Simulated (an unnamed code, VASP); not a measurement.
# Cs3Bi2I9: VASP beside the unnamed code, part 2 of 2

One calculation is typed for both programs; each brings its own data sets. How far apart do they land? The cell is taken from a series of runs on this material, whose earlier steps may have relaxed, scaled, displaced or heated it; both programs get it as it stands.

VASP 6.6.1 and the unnamed code.

So far. Step 2 (VASP: single point, PBE): The run ends at a pressure of 1.20 GPa, with forces up to 0.26 eV/Å.

## (3) the unnamed code: single point, PBE

Level of this step: the unnamed code beside VASP: Kohn-Sham DFT, plane waves, PBE (unnamed code).

Unnamed-code runs on PAW files that the input asks for by source.

The same cell, functional, mesh and smearing now go to the unnamed code, which takes its cutoff from its data sets.

The input, input.yaml:

```yaml
crystal:
  lattice:
    - [8.404, 0.0, 0.0]
    - [-4.202, 7.2780774934, 0.0]
    - [0.0, 0.0, 21.183]
  atoms:
    - { symbol: Cs, position: [0.3333333333, 0.6666666667, 0.0819] }
    - { symbol: Cs, position: [0.6666666667, 0.3333333333, 0.5819] }
    - { symbol: Cs, position: [0.3333333333, 0.6666666667, 0.4181] }
    - { symbol: Cs, position: [0.6666666667, 0.3333333333, 0.9181] }
    - { symbol: Cs, position: [0.0, 0.0, 0.25] }
    - { symbol: Cs, position: [0.0, 0.0, 0.75] }
    - { symbol: Bi, position: [0.3333333333, 0.6666666667, 0.8454] }
    - { symbol: Bi, position: [0.6666666667, 0.3333333333, 0.3454] }
    - { symbol: Bi, position: [0.3333333333, 0.6666666667, 0.6546] }
    - { symbol: Bi, position: [0.6666666667, 0.3333333333, 0.1546] }
    - { symbol: I, position: [0.8369, 0.6738, 0.0805] }
    - { symbol: I, position: [0.1631, 0.8369, 0.5805] }
    - { symbol: I, position: [0.3262, 0.1631, 0.0805] }
    - { symbol: I, position: [0.1631, 0.3262, 0.5805] }
    - { symbol: I, position: [0.8369, 0.1631, 0.0805] }
    - { symbol: I, position: [0.6738, 0.8369, 0.5805] }
    - { symbol: I, position: [0.3262, 0.1631, 0.4195] }
    - { symbol: I, position: [0.1631, 0.8369, 0.9195] }
    - { symbol: I, position: [0.8369, 0.6738, 0.4195] }
    - { symbol: I, position: [0.6738, 0.8369, 0.9195] }
    - { symbol: I, position: [0.8369, 0.1631, 0.4195] }
    - { symbol: I, position: [0.1631, 0.3262, 0.9195] }
    - { symbol: I, position: [0.4929, 0.9858, 0.25] }
    - { symbol: I, position: [0.5071, 0.4929, 0.75] }
    - { symbol: I, position: [0.0142, 0.5071, 0.25] }
    - { symbol: I, position: [0.5071, 0.0142, 0.75] }
    - { symbol: I, position: [0.4929, 0.5071, 0.25] }
    - { symbol: I, position: [0.9858, 0.4929, 0.75] }
kpoints:
  mp_grid: { grid: [3, 3, 1] }
scf:
  occupations: { method: fermi_dirac, width: 0.02 }
  n_extra_bands: 18
hamiltonian:
  xc: pbe
  pseudopotentials: { kind: paw, source: dft }
output:
  forces: true
  core_levels:
    shells: { Cs: ["3d"], Bi: ["4f"], I: ["3d"] }
    counted_from: conduction_bottom
    add_spin: false
```

Run with:

```sh
> dft run input.yaml --threads 4 --pin off --max-ram 10240MiB --backend cpu --events-out ev --progress --plain --runs-dir out
```

Numbers of over 12 decimals in the logs are rounded to 6 here.

Log:

```text
scf.n_extra_bands = 18 over 226 filled bands (N_el = 452.0): the run solves 244 bands
Engine: dft, aarch64-unknown-linux-gnu
Pseudopotentials: kind: paw
Pseudopotential: Cs, paw, valence charge 9, recommended cutoff 520 eV (normal), Cs.paw
Pseudopotential: Bi, paw, valence charge 23, recommended cutoff 500 eV (normal), Bi.paw
Pseudopotential: I, paw, valence charge 17, recommended cutoff 520 eV (normal), I.paw
Functional definition: PBE
  parameter kappa = 0.804
  parameter beta = 0.066725
  exchange = pbe_x(kappa = kappa, mu = beta*pi^2/3)
  correlation = pbe_c(beta = beta)
Crystal: 28 atoms, lattice volume = 1295.657 Å³
Basis set: ecut = 520 eV, 34927 PW (Γ), exchange–correlation on 128×128×320 points (8 copies of the dense FFT grid, shifted against one another)
Bands: 244, of which v1, the nominal top of the filled ones, is band 226 counted from 1 (225 counted from 0)
Symmetry: 24 space group operations
Space group: P63/mmc (ITA 194), of the structure as read, at distance tolerance 1.1e-4 Å
k-points: 3 of 9
Non-local potential: Cs, projectors of the file, l = 0: 3, l = 1: 2, l = 2: 2, l = 3: 3
Non-local potential: Bi, projectors of the file, l = 0: 3, l = 1: 3, l = 2: 3, l = 3: 2
Non-local potential: I, projectors of the file, l = 0: 2, l = 1: 2, l = 2: 3, l = 3: 2
PAW form: soft (Blöchl's): semilocal exchange-correlation on the pseudo side does not see the compensation charge
PAW one-centre angular grid: Cs, 194 points (default); XC on 64 Gauss nodes
PAW one-centre angular grid: Bi, 590 points (default); XC on 64 Gauss nodes
PAW one-centre angular grid: I, 590 points (default); XC on 64 Gauss nodes
Initial density: superposition of atomic densities (chi_scale 0.1, normalization cell, long waves kept (reshape's long-wave potential 0.07 eV rms))
Initial wavefunctions: pseudopotential atomic-orbital guess
Functional: x = pbe(κ = 0.804, μ = 0.219515), c = pbe(β = 0.066725)
SCF iter   1: F=—  HF=-233788.412464 eV  |F-HF|=—  |Δ(HF+E_count)|=         —  Δρ=3.14e-2  dr2=3.04e1  ethr=3.10e-3  ⟨swp⟩=15.7  Hψ=5082  notcnv=0  defer=4
preconditioner: auto → Resta (q_TF=auto, 2.289 Å⁻¹)  ε∞=3.7  [insulator: Δε(μ)=1.696 eV  Ē_g=8.614 eV  σ=0.020 eV  W_gap=1.00  n_scr=248 (ndim 8)  ℏωp=14.1 eV  f_vac=0.057  D(μ)=0.00/eV (n_scr^D=0)  ε∞_Penn≈3.7]
SCF iter   2: F=—  HF=-233779.470046 eV  |F-HF|=—  |Δ(HF+E_count)|=    8.94e0  Δρ=1.17e-2  dr2=5.44e0  ethr=3.10e-3  ⟨swp⟩=6.0  Hψ=2108  notcnv=0  defer=38
SCF iter   3: F=—  HF=-233777.239116 eV  |F-HF|=—  |Δ(HF+E_count)|=    2.23e0  Δρ=4.77e-3  dr2=1.13e0  ethr=1.20e-3  ⟨swp⟩=4.7  Hψ=1137  notcnv=0  defer=38
SCF iter   4: F=—  HF=-233776.793904 eV  |F-HF|=—  |Δ(HF+E_count)|=   4.45e-1  Δρ=2.71e-3  dr2=1.16e-1  ethr=2.50e-4  ⟨swp⟩=4.3  Hψ=1279  notcnv=0  defer=38
SCF iter   5: F=—  HF=-233776.778247 eV  |F-HF|=—  |Δ(HF+E_count)|=   1.57e-2  Δρ=1.52e-3  dr2=1.98e-2  ethr=2.56e-5  ⟨swp⟩=5.0  Hψ=1870  notcnv=0  defer=38
SCF iter   6: F=—  HF=-233776.774384 eV  |F-HF|=—  |Δ(HF+E_count)|=   3.86e-3  Δρ=4.69e-4  dr2=2.17e-3  ethr=4.38e-6  ⟨swp⟩=3.3  Hψ=1750  notcnv=0  defer=38
SCF iter   7: F=—  HF=-233776.775423 eV  |F-HF|=—  |Δ(HF+E_count)|=   1.04e-3  Δρ=1.73e-4  dr2=3.87e-4  ethr=4.81e-7  ⟨swp⟩=3.7  Hψ=1715  notcnv=0  defer=38
SCF iter   8: F=—  HF=-233776.775380 eV  |F-HF|=—  |Δ(HF+E_count)|=   4.29e-5  Δρ=3.04e-5  dr2=1.86e-5  ethr=8.55e-8  ⟨swp⟩=3.7  Hψ=1711  notcnv=0  defer=38
SCF iter   9: F=—  HF=-233776.776231 eV  |F-HF|=—  |Δ(HF+E_count)|=   8.50e-4  Δρ=1.10e-5  dr2=2.14e-6  ethr=4.11e-9  ⟨swp⟩=4.0  Hψ=1661  notcnv=0  defer=38
SCF iter  10: F=—  HF=-233776.776234 eV  |F-HF|=—  |Δ(HF+E_count)|=   3.48e-6  Δρ=3.88e-6  dr2=2.91e-7  ethr=4.75e-10  ⟨swp⟩=3.7  Hψ=1588  notcnv=0  defer=38
SCF iter  11: F=-233776.776235 eV  HF=-233776.776235 eV  |F-HF|=3.12e-8  |Δ(HF+E_count)|=   5.14e-7  Δρ=1.74e-6  dr2=3.92e-8  ethr=2.21e-11  ⟨swp⟩=26.0  Hψ=6547  notcnv=0
SCF 1 converged in 11 iterations: F = -233776.776235 eV  dr2 = 3.92e-8
  greatest PAW one-centre occupation: 1.000 electrons in one spin orbital (limit 2), on the Bi atom at site 9 (counted from 0), in its partial waves of l = 0
── core hole 1/5: 3d of Cs 0 ──
── 3d of Cs 0: 726.162 eV over the cell without the hole, in 18 iterations ──
── core hole 2/5: 3d of Cs 4 ──
── 3d of Cs 4: 726.231 eV over the cell without the hole, in 16 iterations ──
── core hole 3/5: 4f of Bi 6 ──
── 4f of Bi 6: 159.229 eV over the cell without the hole, in 28 iterations ──
── core hole 4/5: 3d of I 10 ──
── 3d of I 10: 619.947 eV over the cell without the hole, in 20 iterations ──
── core hole 5/5: 3d of I 22 ──
── 3d of I 22: 620.015 eV over the cell without the hole, in 14 iterations ──
SCF converged after 11 iterations
Free energy (F): -233776.776235 eV
Harris-Foulkes:  -233776.776235 eV  (|F-HF|=3.12e-8)
Internal energy: -233776.776235 eV  (E = F + TS)
E sigma→0 (E₀):  -233776.776235 eV
[...]
atom  26  I      0.00000000     0.04035899     0.00000000
  atom  27  I     -0.03495191     0.02017949     0.00000000
  atom  28  I     -0.03495191    -0.02017949     0.00000000
  max |Σ_I F_I| component: 1.21e-16 eV/Å
--- Band table (eV) ---
  k-point 0: bands = [... 222 lower, 4.2880, 4.3397, 4.3397, 4.4372, 6.7055, 6.9256, 7.0108, 7.2386, ... 14 higher]
  k-point 1: bands = [... 222 lower, 4.2623, 4.3167, 4.3458, 4.5256, 7.0689, 7.0878, 7.3913, 7.5279, ... 14 higher]
  k-point 2: bands = [... 222 lower, 4.1452, 4.1452, 4.5946, 4.5946, 7.2466, 7.3704, 7.6140, 7.6140, ... 14 higher]
--- Core levels from the conduction bottom, as differences alone (as output.core_levels.counted_from types it; a hole's nearest image at 8.4 Å) ---
  the holes have no spin, as output.core_levels.add_spin types it
  atom         alike  shell      binding/eV   shift/eV difference/eV images/eV   SCF
  Cs 0             4     3d               –     +0.000       726.162         –    18
  Cs 4             2     3d               –     +0.069       726.231         –    16
  Bi 6             4     4f               –     +0.000       159.229         –    28
  I 10            12     3d               –     +0.000       619.947         –    20
  I 22             6     3d               –     +0.068       620.015         –    14
  the dataset of Cs with a 3d hole: scattering error 0.014 eV; free atom: scalar-relativistic, large components (the file's core density is near none of the free atoms compared)
  the two lines of Cs's 3d: 3d3/2 +8.338 eV and 3d5/2 -5.559 eV off its levels, 2 : 3 in strength
  the dataset of Bi with a 4f hole: scattering error 0.007 eV; free atom: Dirac core, large and small components
  the two lines of Bi's 4f: 4f5/2 +3.001 eV and 4f7/2 -2.251 eV off its levels, 3 : 4 in strength
  the dataset of I with a 3d hole: scattering error 0.003 eV; free atom: Dirac core, large and small components
  the two lines of I's 3d: 3d3/2 +6.869 eV and 3d5/2 -4.579 eV off its levels, 2 : 3 in strength
```

It took 27 min on 4 threads of Arm Neoverse N1, shared host; peak memory 7.1 GiB.

Reading the cycles: dr2 is the Hartree energy of the density residual (eV), the measure of convergence; HF is the Harris–Foulkes estimate of the energy, which meets the free energy F at convergence.

## (4) Comparison

Known differences besides the potentials themselves: the data sets hold 452 valence electrons in the unnamed code (on PAW files that the input asks for by source) and 240 in VASP; the cutoff is 520 eV in the unnamed code and 400 eV in VASP. Total energies have different zeros and are not compared.

Compared:

```
              quantity  unnamed  VASP  difference
gap on the k mesh (eV)   2.111  2.104      +0.006
```

Forces on 10 of the 28 atoms, those with the largest forces and the largest differences (eV/Å; atoms numbered as in POSCAR):

```
atom         unnamed x, y, z            VASP x, y, z
 Bi7    0.000, 0.000, -0.261    0.000, 0.000, -0.261
 Bi8    0.000, 0.000, -0.261    0.000, 0.000, -0.261
 Bi9     0.000, 0.000, 0.261     0.000, 0.000, 0.261
Bi10     0.000, 0.000, 0.261     0.000, 0.000, 0.261
 I13  -0.156, -0.090, -0.102  -0.154, -0.089, -0.101
 I14   0.000, -0.180, -0.102   0.000, -0.178, -0.101
 I16    0.156, 0.090, -0.102    0.154, 0.089, -0.101
 I23    0.000, -0.040, 0.000    0.000, -0.038, 0.000
 I24    0.035, -0.020, 0.000    0.033, -0.019, 0.000
 I26     0.000, 0.040, 0.000     0.000, 0.038, 0.000
```

The forces differ by 1.2 meV/Å r.m.s., which is 1.2 % of the r.m.s. force of 0.097 eV/Å (both taken over all components). A gap on the mesh is an upper bound, since the band edges may lie between its points; neither run holds spin-orbit coupling, which can move the band edges of a compound of Bi.

## (5) Summary of results

```json
{
 "r.m.s. force difference (single point, PBE)": "1.2 meV/Å"
}
```

The r.m.s. force difference is 1.2 meV/Å (single point, PBE), within the 12 meV/Å picked in this series as the mark of a large difference. The data sets hold unlike numbers of valence electrons (452 in the unnamed code and 240 in VASP), so part of the differences may come from the potentials. Such differences can come from data sets, numerical settings and the points named under the comparisons, not from the functional's error against experiment.

[Lines on the potential files, build, host, timing and source positions are cut from VASP's logs without a mark.]

[Logs are printed without paths, hosts, clocks, repeated set-up lines and the standing remarks that a program may print on its own settings, such as how far it seeks lower states.]

[Hosts, paths, dates, database ids (printed as entryN), source tags and the programs' standing remarks are cut or masked in the printed files.]

[VASP runs that did not converge can be left out without a line of their own.]
